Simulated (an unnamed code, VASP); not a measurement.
# Cross-check of YIn between VASP and the unnamed code

One calculation is typed for both programs; each brings its own data sets. How far apart do they land? The cell is taken from a series of runs on this material, whose earlier steps may have relaxed, scaled, displaced or heated it; both programs get it as it stands.

Calculated with the unnamed code; plane waves, with VASP 6.6.1 beside it; PBEsol.

### 1. The starting structure

The structure is cubic, space group Pm-3m (No. 221). The conventional cell has a = 3.709 Å, b = 3.709 Å, c = 3.709 Å, α = 90.00°, β = 90.00°, γ = 90.00°. Nearest to Y lie 8 In at 3.21 Å. Nearest to In lie 8 Y at 3.21 Å. Farther neighbours are not listed.

### 2. VASP: zone-centre phonons, PBEsol

Second derivatives magnify differences that forces hide, and they need a tight electronic threshold.

Lines of VASP's logs that name or quote its potential files are left out.

The input, INCAR:

```
SYSTEM = YIn
PREC = Accurate
ENCUT = 500
EDIFF = 1E-08
NELM = 120
ISMEAR = -1
SIGMA = 0.1
LREAL = .FALSE.
ALGO = Normal
GGA = PS
NBANDS = 18
LASPH = .TRUE.
LORBIT = 11
LWAVE = .FALSE.
LCHARG = .FALSE.
ISIF = 2
IBRION = 8
GGA_COMPAT = .FALSE.
KPAR = 2
```

The input, POSCAR:

```
YIn
1.0
    3.7093767951      0.0000000000      0.0000000000
    0.0000000000      3.7093767951      0.0000000000
    0.0000000000      0.0000000000      3.7093767951
Y In
1 1
Direct
    0.5000000000      0.5000000000      0.5000000000
    0.0000000000      0.0000000000      0.0000000000
```

The input, KPOINTS:

```
Automatic mesh
0
Gamma
16 16 16
0 0 0
```

The projector-augmented-wave data sets are Y_sv and In_d (PBE family, release 64).

On the command line:

```sh
mpirun -np 2 vasp_std
```

Numbers of over 12 decimals in the logs are rounded to 6 here.

What it wrote:

```text
[banner, memory and clock lines left out]
running    2 mpi-ranks, on    1 nodes
 distrk:  each k-point on    1 cores,    2 groups
 distr:  one band on    1 cores,    1 groups

 POSCAR found type information on POSCAR Y In
 POSCAR found :  2 types and       2 ions
|                                                                             |
|               ----> ADVICE to this user running VASP <----                  |
|                                                                             |
|     You enforced a specific xc type in the INCAR file but a different       |
|     [... a line on the potential file left out ...]
|     I HOPE YOU KNOW WHAT YOU ARE DOING!                                     |
|                                                                             |

 LDA part: xc-table for (Slater+PW92), standard interpolation
 POSCAR, INCAR and KPOINTS ok, starting setup
 FFT: planning ... GRIDC
 FFT: planning ... GRID_SOFT
 FFT: planning ... GRID
 WAVECAR not read
 entering main loop
       N       E                     dE             d eps       ncg     rms          rms(c)
DAV:   1     0.162001629313E+03    0.16200E+03   -0.11843E+04  5946   0.152E+03
DAV:   2     0.572495214501E+00   -0.16143E+03   -0.15811E+03  6128   0.360E+02
DAV:   3    -0.110360045803E+02   -0.11608E+02   -0.11505E+02 10214   0.887E+01
DAV:   4    -0.114293061835E+02   -0.39330E+00   -0.38893E+00  7872   0.118E+01
DAV:   5    -0.114451028657E+02   -0.15797E-01   -0.15771E-01  9038   0.212E+00    0.263E+01
DAV:   6    -0.110135565620E+02    0.43155E+00   -0.61679E-01  6682   0.628E+00    0.171E+01
DAV:   7    -0.109564317804E+02    0.57125E-01   -0.76351E-01  8746   0.692E+00    0.275E+00
DAV:   8    -0.109372271617E+02    0.19205E-01   -0.17726E-01  6508   0.305E+00    0.706E-01
DAV:   9    -0.109356140062E+02    0.16132E-02   -0.13852E-02  7158   0.690E-01    0.139E-01
DAV:  10    -0.109356312113E+02   -0.17205E-04   -0.50841E-04  7428   0.202E-01    0.179E-01
DAV:  11    -0.109356406115E+02   -0.94002E-05   -0.13508E-04  8982   0.818E-02    0.696E-02
DAV:  12    -0.109356340150E+02    0.65965E-05   -0.22372E-05  6524   0.353E-02    0.215E-02
DAV:  13    -0.109356346128E+02   -0.59776E-06   -0.21040E-06  8742   0.837E-03    0.135E-02
DAV:  14    -0.109356346733E+02   -0.60521E-07   -0.60498E-08  6732   0.200E-03    0.682E-03
DAV:  15    -0.109356347301E+02   -0.56823E-07   -0.71700E-08  8952   0.154E-03    0.105E-03
DAV:  16    -0.109356347519E+02   -0.21821E-07   -0.92125E-09  4408   0.623E-04    0.773E-04
DAV:  17    -0.109356347383E+02    0.13569E-07   -0.23127E-09  3632   0.423E-04    0.221E-04
DAV:  18    -0.109356347338E+02    0.45070E-08   -0.37851E-10  3572   0.158E-04
   1 F= -.10935635E+02 E0= -.10917863E+02  d E =-.355436E-01
 Linear response reoptimize wavefunctions to high precision
DAV:   1    -0.109356347323E+02    0.15766E-08   -0.10208E-10  3696   0.107E-04
DAV:   2    -0.109356347323E+02    0.11823E-10   -0.33178E-11  3560   0.509E-05
 Linear response DOF=           2
 Linear response progress:
  Degree of freedom:   1/  2
       N       E                     dE             d eps       ncg     rms          rms(c)
RMM:   1    -0.289009168491E+00   -0.28901E+00    0.52977E+00 18323   0.102E+01
RMM:   2    -0.273053165040E+00    0.15956E-01   -0.20214E-01 26371   0.187E+00    0.147E-01
RMM:   3    -0.275122558667E+00   -0.20694E-02   -0.11439E-02 29193   0.495E-01    0.762E-02
RMM:   4    -0.275645809138E+00   -0.52325E-03   -0.19518E-03 30618   0.223E-01    0.449E-02
RMM:   5    -0.275683004008E+00   -0.37195E-04   -0.48816E-04 32373   0.984E-02    0.161E-02
RMM:   6    -0.275665690125E+00    0.17314E-04   -0.13769E-04 32769   0.447E-02    0.832E-03
RMM:   7    -0.275635290017E+00    0.30400E-04   -0.48079E-05 33406   0.217E-02    0.359E-03
RMM:   8    -0.275633114943E+00    0.21751E-05   -0.25604E-05 34302   0.114E-02    0.217E-03
RMM:   9    -0.275631268408E+00    0.18465E-05   -0.17687E-05 34690   0.674E-03    0.111E-03
RMM:  10    -0.275635699240E+00   -0.44308E-05   -0.14355E-05 34254   0.442E-03    0.721E-04
RMM:  11    -0.275636219926E+00   -0.52069E-06   -0.11739E-05 33772   0.320E-03    0.680E-04
RMM:  12    -0.275635833833E+00    0.38609E-06   -0.10679E-05 36035   0.239E-03    0.101E-03
RMM:  13    -0.275636736210E+00   -0.90238E-06   -0.85421E-06 34389   0.193E-03    0.845E-04
RMM:  14    -0.275637271555E+00   -0.53535E-06   -0.66857E-06 36233   0.157E-03    0.916E-04
RMM:  15    -0.275637881908E+00   -0.61035E-06   -0.50050E-06 35664   0.133E-03    0.939E-04
 first order change of Fermi-energy   0.55695E-03
 force on displaced ion       1 direction 1 :  -3.296  -0.000   0.000
 Linear response progress:
  Degree of freedom:   2/  2
       N       E                     dE             d eps       ncg     rms          rms(c)
RMM:   1    -0.234706395566E+00   -0.23471E+00   -0.13329E-01 19037   0.426E+00
RMM:   2    -0.235918784493E+00   -0.12124E-02   -0.13429E-02 24157   0.804E-01    0.149E-01
RMM:   3    -0.236227337312E+00   -0.30855E-03   -0.15061E-03 26944   0.244E-01    0.860E-02
RMM:   4    -0.236380187647E+00   -0.15285E-03   -0.14847E-04 29530   0.861E-02    0.206E-02
RMM:   5    -0.236435356586E+00   -0.55169E-04   -0.30293E-05 30513   0.341E-02    0.368E-03
RMM:   6    -0.236427812376E+00    0.75442E-05   -0.83327E-06 31702   0.142E-02    0.202E-03
RMM:   7    -0.236423455926E+00    0.43565E-05   -0.27946E-06 32681   0.686E-03    0.106E-03
RMM:   8    -0.236417501866E+00    0.59541E-05   -0.11157E-06 33030   0.363E-03    0.230E-04
RMM:   9    -0.236417257805E+00    0.24406E-06   -0.49067E-07 34250   0.198E-03    0.211E-04
RMM:  10    -0.236416738935E+00    0.51887E-06   -0.26590E-07 34817   0.118E-03    0.208E-04
RMM:  11    -0.236417700783E+00   -0.96185E-06    0.11738E-07 32956   0.803E-04    0.460E-04
RMM:  12    -0.236415102251E+00    0.25985E-05    0.33402E-07 31250   0.613E-04    0.614E-05
RMM:  13    -0.236415681743E+00   -0.57949E-06    0.30152E-07 32532   0.368E-04    0.853E-05
RMM:  14    -0.236415464886E+00    0.21686E-06    0.25404E-07 34710   0.259E-04    0.601E-05
RMM:  15    -0.236415387283E+00    0.77603E-07    0.18584E-07 35624   0.197E-04    0.522E-05
RMM:  16    -0.236414695338E+00    0.69194E-06    0.13474E-07 31487   0.197E-04    0.855E-05
RMM:  17    -0.236414809716E+00   -0.11438E-06    0.64083E-08 33043   0.147E-04    0.610E-05
RMM:  18    -0.236415075103E+00   -0.26539E-06    0.53164E-08 32422   0.142E-04    0.940E-06
RMM:  19    -0.236415109514E+00   -0.34411E-07    0.26486E-08 35066   0.123E-04    0.585E-06
RMM:  20    -0.236415126142E+00   -0.16628E-07    0.21297E-08 33746   0.115E-04    0.666E-06
RMM:  21    -0.236415131471E+00   -0.53284E-08    0.29647E-09 29975   0.110E-04    0.489E-06
 first order change of Fermi-energy  -0.18439E-03
 force on displaced ion       2 direction 1 :  -3.278  -0.000  -0.000
 Linear response finished
```

Hardware: 2 MPI ranks of Intel Xeon Platinum 8375C at 2.90GHz (Ice Lake), shared host.

OUTCAR, selected parts (step 2):

```text
ion  position               nearest neighbor table
   1  0.500  0.500  0.500-   2 3.21   2 3.21   2 3.21   2 3.21   2 3.21   2 3.21   2 3.21   2 3.21

  LATTYP: Found a simple cubic cell.
 ALAT       =     3.7093767951

 Subroutine GETGRP returns: Found 48 space group operations
 (whereof 48 operations were pure point group operations)

The static configuration has the point symmetry O_h .

 Found    165 irreducible k-points:

   k-points           NKPTS =    165   k-points in BZ     NKDIM =    165   number of bands    NBANDS=     18

   dimension x,y,z NGX =    28 NGY =   28 NGZ =   28
   dimension x,y,z NGXF=    56 NGYF=   56 NGZF=   56

   ENCUT  =  500.0 eV  36.75 Ry    6.06 a.u.   6.76  6.76  6.76*2*pi/ulx,y,z

   NELECT =      24.0000    total number of electrons

 k-points in reciprocal lattice and weights: Automatic mesh
   0.00000000  0.00000000  0.00000000       0.000
   0.06250000  0.00000000  0.00000000       0.001
   0.12500000  0.00000000  0.00000000       0.001
   0.18750000  0.00000000  0.00000000       0.001
   0.25000000  0.00000000  0.00000000       0.001
   0.31250000  0.00000000  0.00000000       0.001
   0.37500000  0.00000000  0.00000000       0.001
   0.43750000  0.00000000  0.00000000       0.001
   0.50000000  0.00000000  0.00000000       0.001
[...]
0.50000000  0.50000000  0.43750000       0.001
   0.50000000  0.50000000  0.50000000       0.000

 average (electrostatic) potential at core
       1 -34.4712       2 -94.7202

  Total       -0.0420006     -0.0420006     -0.0420006      0.0000000      0.0000000     -0.0000000
  in kB       -1.3184482     -1.3184482     -1.3184482      0.0000000      0.0000000     -0.0000000
  external PRESSURE =      -1.3184482 kB  Pullay stress =       0.0000000 kB

  energy-cutoff  :      500.00
  volume of cell :       51.04
      direct lattice vectors                 reciprocal lattice vectors
     3.709376795  0.000000000  0.000000000     0.269587064  0.000000000  0.000000000
     0.000000000  3.709376795  0.000000000     0.000000000  0.269587064  0.000000000
     0.000000000  0.000000000  3.709376795     0.000000000  0.000000000  0.269587064

 POSITION                                       TOTAL-FORCE (eV/Angst)
 -----------------------------------------------------------------------------------
      1.85469      1.85469      1.85469         0.000000      0.000000      0.000000
      0.00000      0.00000      0.00000         0.000000      0.000000      0.000000
 -----------------------------------------------------------------------------------
    total drift:                               -0.000000      0.000000      0.000000

 Eigenvectors and eigenvalues of the dynamical matrix
 ----------------------------------------------------

   1 f  =    4.004728 THz    25.162447 2PiTHz  133.583342 cm-1    16.562216 meV
             X         Y         Z           dx          dy          dz
      1.854688  1.854688  1.854688     0.000079    0.751638   -0.000000
      0.000000  0.000000  0.000000    -0.000069   -0.659576    0.000000

   2 f  =    4.004728 THz    25.162447 2PiTHz  133.583342 cm-1    16.562216 meV
             X         Y         Z           dx          dy          dz
      1.854688  1.854688  1.854688    -0.751638    0.000079    0.000000
      0.000000  0.000000  0.000000     0.659576   -0.000069    0.000000

   3 f  =    4.004728 THz    25.162447 2PiTHz  133.583342 cm-1    16.562216 meV
             X         Y         Z           dx          dy          dz
      1.854688  1.854688  1.854688    -0.000000   -0.000000   -0.751638
      0.000000  0.000000  0.000000     0.000000    0.000000    0.659576

   4 f/i=    0.005491 THz     0.034502 2PiTHz    0.183164 cm-1     0.022709 meV
             X         Y         Z           dx          dy          dz
      1.854688  1.854688  1.854688    -0.656733   -0.061168    0.000000
      0.000000  0.000000  0.000000    -0.748399   -0.069706    0.000000

   5 f/i=    0.005491 THz     0.034502 2PiTHz    0.183164 cm-1     0.022709 meV
             X         Y         Z           dx          dy          dz
      1.854688  1.854688  1.854688    -0.000000   -0.000000   -0.659576
      0.000000  0.000000  0.000000     0.000000    0.000000   -0.751638

   6 f/i=    0.005491 THz     0.034502 2PiTHz    0.183164 cm-1     0.022709 meV
             X         Y         Z           dx          dy          dz
      1.854688  1.854688  1.854688    -0.061168    0.656733   -0.000000
      0.000000  0.000000  0.000000    -0.069706    0.748399    0.000000

 ELASTIC MODULI CONTR FROM IONIC RELAXATION (kBar)
 Direction    XX          YY          ZZ          XY          YZ          ZX
 --------------------------------------------------------------------------------
 XX           0.0000      0.0000      0.0000      0.0000      0.0000      0.0000
 YY           0.0000      0.0000      0.0000      0.0000      0.0000      0.0000
 ZZ           0.0000      0.0000      0.0000      0.0000      0.0000      0.0000
 XY           0.0000      0.0000      0.0000      0.0000      0.0000      0.0000
 YZ           0.0000      0.0000      0.0000      0.0000      0.0000      0.0000
 ZX           0.0000      0.0000      0.0000      0.0000      0.0000      0.0000
 --------------------------------------------------------------------------------
```

Energies printed during the response cycles are not total energies of the cell. The PAW data sets were made with PBE, which is usual practice but a small mismatch for other functionals.

[end of part 1 of 2]

[Lines on the potential files, build, host, timing and source positions are cut from VASP's logs without a mark.]

[Logs are printed without paths, hosts, clocks, repeated set-up lines and the standing remarks that a program may print on its own settings, such as how far it seeks lower states.]

[Hosts, paths, dates, database ids (printed as entryN), source tags and the programs' standing remarks are cut or masked in the printed files.]

[VASP runs that did not converge can be left out without a line of their own.]
